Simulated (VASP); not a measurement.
# Tc: structure and properties in VASP

Aim: relax Tc, then compute properties on the relaxed cell. The steps: relaxing cell and atoms (revTPSS + D3(BJ)), second relaxation, density, ELF and potential (revTPSS + D3(BJ)), band structure (revTPSS + D3(BJ)), density of states (revTPSS + D3(BJ)) and ionic relaxation at fixed cell (revTPSS + D3(BJ)), changed input. Left out of this account: 1 further run (core levels: core levels are not valid at this level). The start is a computed cell from the Materials Project.

Calculated with VASP 6.6.1; revTPSS with D3(BJ); plane waves and PAW (Tc_pv).

Most raw output is cut from this account.

## (1) Starting point

Before any relaxation, the start is as follows. The structure is hexagonal, space group P6_3/mmc (No. 194). Conventional cell: a = 2.739 Å, b = 2.739 Å, c = 8.770 Å, α = 90.00°, β = 90.00°, γ = 120.00°. Nearest to Tc lie 12 Tc at 2.70 to 2.74 Å. Tc has 12 Tc at 2.70 to 2.74 Å nearest.

Coordinates:

```xyz
4
Lattice="2.7394 0.0000 0.0000 -1.3697 2.3724 0.0000 0.0000 0.0000 8.7697" Properties=species:S:1:pos:R:3 pbc="T T T"
Tc    1.3697    0.7908    6.5773
Tc    0.0000    0.0000    4.3848
Tc    0.0000    1.5816    2.1924
Tc    0.0000    0.0000    0.0000
```

## (2) Relaxing cell and atoms (revTPSS + D3(BJ))

The start need not lie at this functional's minimum. ISIF = 3 frees volume, shape and positions, and EDIFFG sets the threshold on forces and stress at which the search stops. A dispersion term adds the long-range attraction that semilocal functionals lack. D3 with Becke-Johnson damping keeps a finite attraction at short range.

The input, INCAR:

```
SYSTEM = Tc
PREC = Accurate
ENCUT = 400
EDIFF = 1E-06
NELM = 100
ISMEAR = 1
SIGMA = 0.2
LREAL = .FALSE.
ALGO = Normal
METAGGA = RTPSS
IVDW = 12
VDW_S6 = 1
VDW_S8 = 1.4023
VDW_A1 = 0.4426
VDW_A2 = 4.4723
LASPH = .TRUE.
NBANDS = 32
LORBIT = 11
LWAVE = .FALSE.
LCHARG = .FALSE.
KPAR = 2
IBRION = 2
NSW = 60
ISIF = 3
EDIFFG = -0.01
```

The input, POSCAR:

```
Tc
1.0
    2.7393552909      0.0000000000      0.0000000000
   -1.3696776454      2.3723512719      0.0000000000
    0.0000000000      0.0000000000      8.7696844400
Tc
4
Direct
    0.6666666667      0.3333333333      0.7500000000
    0.0000000000      0.0000000000      0.5000000000
    0.3333333333      0.6666666667      0.2500000000
    0.0000000000      0.0000000000      0.0000000000
```

The input, KPOINTS:

```
Automatic mesh
0
Gamma
9 9 3
0 0 0
```

The projector-augmented-wave data sets are Tc_pv (PBE family, release 64).

Command:

```sh
> mpirun -np 2 vasp_std
```

It took 10 min on 2 MPI ranks of AMD EPYC 7R43, shared host; peak memory 0.28 GiB; 21 min of CPU time.

The k-mesh is coarse for a metal. The PAW data sets were made with PBE, which is usual practice but a small mismatch for other functionals. Dispersion corrections of this kind ignore metallic screening and tend to overbind metals. The run keeps the 24 symmetry operations of its start, so it cannot find a distortion of lower symmetry.

The steps of the relaxation:

| step | energy less that of the first step (eV) | largest force (eV/Å) | pressure (GPa) | volume (Å³) |
| --- | --- | --- | --- | --- |
| 1 | 0.0000 | 0.0000 | -13.72 | 56.99 |
| 2 | 1.2299 | 0.0000 | 68.25 | 47.50 |
| 3 | -0.1063 | 0.0000 | -0.85 | 54.75 |
| 4 | -0.1067 | 0.0000 | -0.09 | 54.64 |
| 5 | -0.1067 | 0.0000 | 0.21 | 54.59 |
| 6 | -0.1070 | 0.0000 | 0.15 | 54.61 |
| 7 | -0.1073 | 0.0000 | 0.17 | 54.60 |
| 8 | -0.1072 | 0.0000 | -0.42 | 54.69 |
| 9 | -0.1073 | 0.0000 | 0.01 | 54.63 |

| conventional cell, symmetrised | before | after | change |
| --- | --- | --- | --- |
| a (Å) | 2.739 | 2.706 | -1.2 % |
| b (Å) | 2.739 | 2.706 | -1.2 % |
| c (Å) | 8.770 | 8.612 | -1.8 % |
| volume (Å³/atom) | 14.25 | 13.66 | -4.2 % |

Final coordinates:

```xyz
4
Lattice="2.7063 0.0000 0.0000 -1.3532 2.3437 0.0000 0.0000 0.0000 8.6120" Properties=species:S:1:pos:R:3 pbc="T T T"
Tc    1.3532    0.7812    6.4590
Tc    0.0000    0.0000    4.3060
Tc    0.0000    1.5625    2.1530
Tc    0.0000    0.0000    0.0000
```

Numbers from this step:

```yaml
electrons: 52
bands: 32
irreducible_k_points: 24
symmetry_operations: 24
free_energy_toten: 5.927 eV
fermi_energy: 13.59 eV
pressure: 0.005436 GPa
metallic: yes
scf_cycles_over_all_ionic_steps: 78
```

It ends with forces that vanish by symmetry and a pressure of 0.01 GPa.

## (3) Second relaxation

The basis stayed that of the start cell while the cell moved. A rerun from the cell reached resets it; the error of the finite cutoff stays.

INCAR is that of step 2.

The input, POSCAR:

```
Tc
1.0
    2.7063187087      0.0000000000      0.0000000000
   -1.3531593543      2.3437407525      0.0000000000
    0.0000000000      0.0000000000      8.6119836440
Tc
4
Direct
    0.6666666667      0.3333333333      0.7500000000
    0.0000000000      0.0000000000      0.5000000000
    0.3333333333      0.6666666667      0.2500000000
    0.0000000000      0.0000000000      0.0000000000
```

KPOINTS is that of step 2.

Command:

```sh
> mpirun -np 2 vasp_std
```

Run time: 93 s. Hardware: 2 MPI ranks; peak memory 0.27 GiB.

Little changed from the start: no atom moved by 0.005 Å and no cell edge by 0.1 %.

Numbers from this step:

| Quantity | Value |
| --- | --- |
| free energy (TOTEN) | 5.946 eV |
| pressure | 0.02246 GPa |
| SCF cycles over all ionic steps | 15 |

It ends with forces that vanish by symmetry and a pressure of 0.02 GPa. The volume moved by under 0.01 %: the run met its threshold at the first step.

## (4) Density, ELF and potential (revTPSS + D3(BJ))

The relaxed cell gets a fresh self-consistent run, on a basis set for its own volume, to fix the density and to check the remaining stress.

INCAR, as its differences from that of step 3:

```diff
@@ -19,7 +19,5 @@
 LWAVE = .FALSE.
-LCHARG = .FALSE.
-KPAR = 2
-IBRION = 2
-NSW = 60
-ISIF = 3
-EDIFFG = -0.01
+LCHARG = .TRUE.
+ISIF = 2
+LELF = .TRUE.
+LVHAR = .TRUE.
```

POSCAR is that of step 3.

KPOINTS is that of step 3.

Command:

```sh
> mpirun -np 2 vasp_std
```

It took 1.7 min on 2 MPI ranks; peak memory 0.22 GiB.

Numbers from this step:

| Item | Value |
| --- | --- |
| SCF cycles | 15 |

Valence electrons inside each PAW sphere by angular momentum. Sphere charges, by row:

| atom | s (e) | p (e) | d (e) | tot (e) |
| --- | --- | --- | --- | --- |
| Tc1 | 0.504 | 6.527 | 5.142 | 12.17 |
| Tc2 | 0.499 | 6.525 | 5.174 | 12.2 |
| Tc3 | 0.504 | 6.527 | 5.142 | 12.17 |
| Tc4 | 0.499 | 6.525 | 5.174 | 12.2 |

Electrostatic potential energy in the ac plane at fractional y = 0.000, with atoms of Tc within 0.2 Å of it. With pseudopotentials it is smooth inside the atoms' cores, unlike the true potential.

Values in eV, 24 rows by 14 columns, each cell a mean:
```
-63 -62 -58 -47 -32 -15  -3  -2  -3 -15 -32 -47 -58 -62
-47 -45 -39 -28 -15  -5  -1  -1  -1  -5 -15 -28 -39 -45
-17 -16 -12  -7  -3  -2  -1  -1  -1  -2  -3  -7 -12 -16
 -1  -1  -1  -2  -2  -4  -6  -7  -6  -4  -2  -2  -1  -1
  0   0  -1  -3 -10 -17 -23 -25 -23 -17 -10  -3  -1   0
  0  -1  -2  -7 -18 -27 -33 -35 -33 -27 -17  -7  -1  -1
  0   0  -1  -5 -14 -23 -29 -31 -29 -23 -14  -5  -1   0
  0   0  -1  -2  -4  -9 -13 -15 -13  -9  -4  -2  -1   0
 -7  -6  -4  -3  -2  -2  -2  -2  -2  -2  -2  -3  -4  -6
-34 -32 -26 -17  -8  -2  -1   0  -1  -2  -8 -17 -26 -32
-59 -57 -51 -40 -26 -10  -2  -2  -2 -10 -26 -40 -51 -57
-63 -63 -62 -51 -36 -18  -4  -2  -4 -18 -36 -51 -62 -63
-63 -62 -58 -47 -32 -15  -3  -2  -3 -15 -32 -47 -58 -62
-47 -45 -39 -28 -15  -5  -1  -1  -1  -5 -15 -28 -39 -45
-17 -16 -12  -7  -3  -2  -1  -1  -1  -2  -3  -7 -12 -16
 -1  -1  -1  -2  -2  -4  -6  -7  -6  -4  -2  -2  -1  -1
  0   0  -1  -3 -10 -17 -23 -25 -23 -17 -10  -3  -1   0
  0  -1  -1  -7 -17 -27 -33 -35 -33 -27 -18  -7  -2  -1
  0   0  -1  -5 -14 -23 -29 -31 -29 -23 -14  -5  -1   0
  0   0  -1  -2  -4  -9 -13 -15 -13  -9  -4  -2  -1   0
 -7  -6  -4  -3  -2  -2  -2  -2  -2  -2  -2  -3  -4  -6
-34 -32 -26 -17  -8  -2  -1   0  -1  -2  -8 -17 -26 -32
-59 -57 -51 -40 -26 -10  -2  -2  -2 -10 -26 -40 -51 -57
-63 -63 -62 -51 -36 -18  -4  -2  -4 -18 -36 -51 -62 -63
```
Columns run along a (2.7 Å; values clipped at the 3rd and 97th percentile), rows up along c (8.6 Å). Atoms in or near the plane, at fractional coordinates: Tc at (0.00, 0.50), Tc at (0.00, 0.00).

Valence density in the ac plane at fractional y = 0.000, with atoms of Tc within 0.2 Å of it. It is the smooth field of the valence electrons, not physical close to the nuclei.

Ten even steps from '_' (0.3 e/Å³) to '@' (5.7 e/Å³), each cell a mean:
```
@@@@%%==..__________..==%%@@
++==--..______________..--==
____________________________
____________________________
____________......__________
__________..::::::..________
__________..........________
____________________________
____________________________
::::..__________________..::
%%##**--..__________..--**##
@@@@@@**::__________::**@@@@
@@@@%%==..__________..==%%@@
++==--..______________..--==
____________________________
____________________________
____________......__________
__________..::::::..________
__________..........________
____________________________
____________________________
::::..__________________..::
%%##**--..__________..--**##
@@@@@@**::__________::**@@@@
```
Columns run along a (2.7 Å), rows up along c (8.6 Å). Atoms in or near the plane, at fractional coordinates: Tc at (0.00, 0.50), Tc at (0.00, 0.00).

ELF in the ac plane at fractional y = 0.000, with atoms of Tc within 0.2 Å of it. It is the smooth field of the valence electrons, not physical close to the nuclei.

Ten even steps from '_' (0.01) to '@' (0.57), each cell a mean:
```
::==%%@@**====++====**@@%%==
%%%%%%**====++**++====**%%%%
++++++==++++++++++++++==++++
******++++====--====++++****
##**++======++++++======++**
**++======**######**======++
****++====++******++====++**
******++==============++****
++++++++++++======++++++++++
####**++====++**++====++**##
**##@@%%++====++====++%%@@##
____**@@##====++====##@@**__
::==%%@@**====++====**@@%%==
%%%%%%**====++**++====**%%%%
++++++==++++++++++++++==++++
******++++====--====++++****
##**++======++++++======++**
**++======**######**======++
****++====++******++====++**
******++==============++****
++++++++++++======++++++++++
####**++====++**++====++**##
**##@@%%++====++====++%%@@##
____**@@##====++====##@@**__
```
Columns run along a (2.7 Å), rows up along c (8.6 Å). Atoms in or near the plane, at fractional coordinates: Tc at (0.00, 0.50), Tc at (0.00, 0.00).

In this run the pressure is 0.02 GPa, small enough to go on.

## (5) Band structure (revTPSS + D3(BJ))

Levels along the symmetry lines show where the bands peak and cross; KPOINTS_OPT computes them in the converged potential.

INCAR, as its differences from that of step 4:

```diff
@@ -16,8 +16,6 @@
 LASPH = .TRUE.
-NBANDS = 32
+NBANDS = 40
 LORBIT = 11
 LWAVE = .FALSE.
-LCHARG = .TRUE.
-ISIF = 2
-LELF = .TRUE.
-LVHAR = .TRUE.
+LCHARG = .FALSE.
+KPAR = 2
```

POSCAR is that of step 4.

KPOINTS is that of step 4.

The input, KPOINTS_OPT:

```
Line mode
16
Line-mode
Reciprocal
  0.00000000   0.00000000   0.00000000 GAMMA
  0.50000000   0.00000000   0.00000000 M

  0.50000000   0.00000000   0.00000000 M
  0.33333333   0.33333333   0.00000000 K

  0.33333333   0.33333333   0.00000000 K
  0.00000000   0.00000000   0.00000000 GAMMA

  0.00000000   0.00000000   0.00000000 GAMMA
  0.00000000   0.00000000   0.50000000 A

  0.00000000   0.00000000   0.50000000 A
  0.50000000   0.00000000   0.50000000 L

  0.50000000   0.00000000   0.50000000 L
  0.33333333   0.33333333   0.50000000 H

  0.33333333   0.33333333   0.50000000 H
  0.00000000   0.00000000   0.50000000 A

  0.50000000   0.00000000   0.50000000 L
  0.50000000   0.00000000   0.00000000 M

  0.33333333   0.33333333   0.00000000 K
  0.33333333   0.33333333   0.50000000 H
```

Command:

```sh
> mpirun -np 2 vasp_std
```

Elapsed: 6 min, on 2 MPI ranks; peak memory 0.34 GiB.

Spin-orbit coupling is off here; it would split degenerate levels.

Numbers from this step:

```yaml
bands: 40
pressure: 0.02079 GPa
```

Electronic bands along the path, in eV, zero at the Fermi level; # counts the bands kept:

| point | #11 | #12 | #13 | #14 | #15 | #16 | #17 | #18 |
| --- | --- | --- | --- | --- | --- | --- | --- | --- |
| Γ | -1.63 | -1.42 | -1.42 | -1.33 | -1.33 | 0.19 | 0.19 | 0.97 |
| 0.53 of the way | -1.48 | -1.39 | -0.52 | -0.51 | -0.33 | 0.56 | 0.58 | 0.78 |
| M | -0.68 | -0.04 | -0.03 | 2.06 | 3.01 | 3.07 | 3.17 | 3.23 |
| 0.47 of the way | -0.93 | -0.69 | 0.35 | 0.36 | 0.76 | 2.49 | 2.49 | 2.68 |
| K | -2.05 | -1.98 | -0.18 | -0.18 | 1.30 | 1.30 | 2.41 | 2.47 |
| 0.53 of the way | -1.67 | -1.16 | -1.12 | -0.63 | -0.25 | 0.84 | 1.04 | 1.21 |
| Γ | -1.63 | -1.42 | -1.42 | -1.33 | -1.33 | 0.19 | 0.19 | 0.97 |
| 0.47 of the way | -1.53 | -1.53 | -1.45 | -1.45 | -1.35 | 0.35 | 0.35 | 0.94 |
| A | -1.68 | -1.68 | -1.68 | -1.68 | -0.01 | -0.01 | 0.71 | 0.71 |
| 0.53 of the way | -1.29 | -1.29 | -0.81 | -0.81 | 0.25 | 0.25 | 1.08 | 1.08 |
| L | -0.14 | -0.14 | 0.61 | 0.61 | 2.15 | 2.15 | 3.06 | 3.06 |
| 0.53 of the way | -1.11 | -1.11 | -0.27 | -0.27 | 1.52 | 1.52 | 2.70 | 2.70 |
| H | -2.06 | -2.06 | -0.16 | -0.16 | 0.81 | 0.81 | 2.56 | 2.56 |
| 0.47 of the way | -1.52 | -1.52 | -0.77 | -0.77 | 0.18 | 0.18 | 1.39 | 1.39 |
| A | -1.68 | -1.68 | -1.68 | -1.68 | -0.01 | -0.01 | 0.71 | 0.71 |
| jump to L | -0.14 | -0.14 | 0.61 | 0.61 | 2.15 | 2.15 | 3.06 | 3.06 |
| 0.53 of the way | -0.92 | -0.63 | 0.98 | 1.24 | 2.07 | 2.97 | 3.02 | 3.16 |
| M | -0.68 | -0.04 | -0.03 | 2.06 | 3.01 | 3.07 | 3.17 | 3.23 |
| jump to K | -2.05 | -1.98 | -0.18 | -0.18 | 1.30 | 1.30 | 2.41 | 2.47 |
| 0.53 of the way | -2.08 | -2.01 | -0.17 | -0.17 | 1.00 | 1.00 | 2.47 | 2.63 |
| H | -2.06 | -2.06 | -0.16 | -0.16 | 0.81 | 0.81 | 2.56 | 2.56 |

There is no gap at this level.

## (6) Density of states (revTPSS + D3(BJ))

A density of states needs more k-points than a total energy; ISMEAR = -5 takes tetrahedra, and LORBIT projects the states on the PAW spheres. The mesh is finer than in the run before.

INCAR, as its differences from that of step 5:

```diff
@@ -5,3 +5,3 @@
 NELM = 100
-ISMEAR = 1
+ISMEAR = -5
 SIGMA = 0.2
@@ -21 +21,2 @@
 KPAR = 2
+NEDOS = 2001
```

POSCAR is that of step 5.

The input, KPOINTS:

```
Automatic mesh
0
Gamma
14 14 4
0 0 0
```

Command:

```sh
> mpirun -np 2 vasp_std
```

It took 4.5 min on 2 MPI ranks; peak memory 0.36 GiB; 9 min of CPU time.

With tetrahedra the forces and stress of a metal are not exact derivatives of the energy.

This step gave:

| Quantity | Value |
| --- | --- |
| SCF cycles | 17 |
| irreducible k-points | 72 |
| free energy (TOTEN) | 5.927 eV |
| Fermi energy | 13.55 eV |
| pressure | 0.2248 GPa |
| DOS at the Fermi level | 3.279 states/eV/cell |

The density of states has structure finer than the step of the table below, so its rows give means over 0.5 eV, whole bins alone (the curve runs from -12.0 to 2.43 eV). Peaks (eV: height): total -4.96: 7.20, -4.40: 6.29, -2.06: 7.61, -1.22: 6.91; Tc d -4.96: 5.04, -4.40: 4.47, -2.06: 5.92, -1.22: 5.61; Tc p -4.40: 0.464, -3.19: 0.459, -2.06: 0.809, -1.22: 0.584; Tc s -5.43: 0.951.

States under -12.0 eV and over 2.4 eV are left out. The density of states by energy, zero at the Fermi level; means over each step; values in states/eV/cell:

| energy (eV) | total | Tc d | Tc p | Tc s |
| --- | --- | --- | --- | --- |
| -8.0 | 0 | 0 | 0 | 0 |
| -7.5 | 0.0469 | 0 | 9.6e-4 | 0.0347 |
| -7.0 | 0.178 | 0.00173 | 0.00795 | 0.127 |
| -6.5 | 0.295 | 0.0101 | 0.0213 | 0.195 |
| -6.0 | 1.16 | 0.566 | 0.0520 | 0.337 |
| -5.5 | 4.03 | 2.43 | 0.178 | 0.814 |
| -5.0 | 5.85 | 3.92 | 0.302 | 0.818 |
| -4.5 | 5.68 | 4.05 | 0.388 | 0.537 |
| -4.0 | 4.00 | 2.98 | 0.342 | 0.206 |
| -3.5 | 3.14 | 2.34 | 0.310 | 0.109 |
| -3.0 | 4.43 | 3.33 | 0.422 | 0.160 |
| -2.5 | 4.53 | 3.59 | 0.386 | 0.117 |
| -2.0 | 5.88 | 4.63 | 0.586 | 0.129 |
| -1.5 | 5.04 | 4.06 | 0.450 | 0.115 |
| -1.0 | 5.50 | 4.38 | 0.536 | 0.125 |
| -0.5 | 4.57 | 3.59 | 0.494 | 0.101 |
| 0.0 | 3.31 | 2.64 | 0.345 | 0.0592 |
| 0.5 | 3.25 | 2.66 | 0.302 | 0.0476 |
| 1.0 | 3.99 | 3.44 | 0.250 | 0.0392 |
| 1.5 | 3.19 | 2.76 | 0.201 | 0.0302 |
| 2.0 | 3.31 | 2.98 | 0.141 | 0.0283 |

The finer mesh and the other smearing move the Fermi level by -0.04 eV from the 9×9×3 run, a small shift, which tests the Fermi level alone. Of the states within 0.3 eV of the Fermi level, the largest shares in the PAW spheres are Tc d 80 % and Tc p 10 %. The rest lies in smaller channels or between the spheres.

## (7) Ionic relaxation at fixed cell (revTPSS + D3(BJ)), changed input

This run is made with a changed input; what comes of it follows.

INCAR, as its differences from that of step 6:

```diff
@@ -4,4 +4,4 @@
 EDIFF = 1E-06
-NELM = 100
-ISMEAR = -5
+NELM = 61
+ISMEAR = 1
 SIGMA = 0.2
@@ -16,3 +16,3 @@
 LASPH = .TRUE.
-NBANDS = 40
+NBANDS = 32
 LORBIT = 11
@@ -21,2 +21,6 @@
 KPAR = 2
-NEDOS = 2001
+IBRION = 2
+NSW = 30
+ISIF = 2
+EDIFFG = -0.01
+ICHARG = 12
```

POSCAR is that of step 6.

The input, KPOINTS:

```
Automatic mesh
0
Gamma
9 9 3
0 0 0
```

Command:

```sh
> mpirun -np 2 vasp_std
```

Wall time 45 s (2 MPI ranks); peak memory 0.24 GiB.

The run converged, but on settings that are not sound, so its numbers are not to be trusted.

Against the sound run on this cell (band structure (revTPSS + D3(BJ))) the energy at zero smearing moves by +26126.3 meV an atom and the pressure by -0.02 GPa.

Settings moved from the usual: NELM = 61, NSW = 30 and ICHARG = 12.

ICHARG = 12 holds the density at that of overlapping atoms, so the orbitals converge and the density never does.

## (8) What came out

| Property | Result |
| --- | --- |
| relaxed volume | 13.66 Å³/atom |
| relaxed conventional cell a, b, c | 2.706, 2.706, 8.612 Å; angles 90.0, 90.0, 120.0° |
| space group after relaxing, within 0.02 Å | P6_3/mmc (No. 194) |
| band gap | none, a metal |
| DOS at the Fermi level | 3.28 states/eV/cell |

In words: With revTPSS + D3(BJ), Tc relaxes to 13.66 Å³/atom in space group P6_3/mmc (held by the symmetry of the run) and comes out as a metal. Band structure (revTPSS + D3(BJ)): Of the bands kept, 6 cross the Fermi level on this path. Spin-orbit coupling is left out; it would split some degenerate bands. The k-sampling is coarse for a metal, so the Fermi level, pressures and the shape of the cell carry errors. No search among competing phases was made. All values are for a static lattice at zero temperature.

[Lines on the potential files, build, host, timing and source positions are cut from VASP's logs without a mark.]

[Logs are printed without paths, hosts, clocks, repeated set-up lines and the standing remarks that a program may print on its own settings, such as how far it seeks lower states.]

[Hosts, paths, dates, database ids (printed as entryN), source tags and the programs' standing remarks are cut or masked in the printed files.]

[A measured line is paired with the nearest computed mode of its activity, which favours agreement.]

[In band tables of VASP the shares of atoms and orbitals are scaled to a sum of 1 inside the atoms' spheres.]
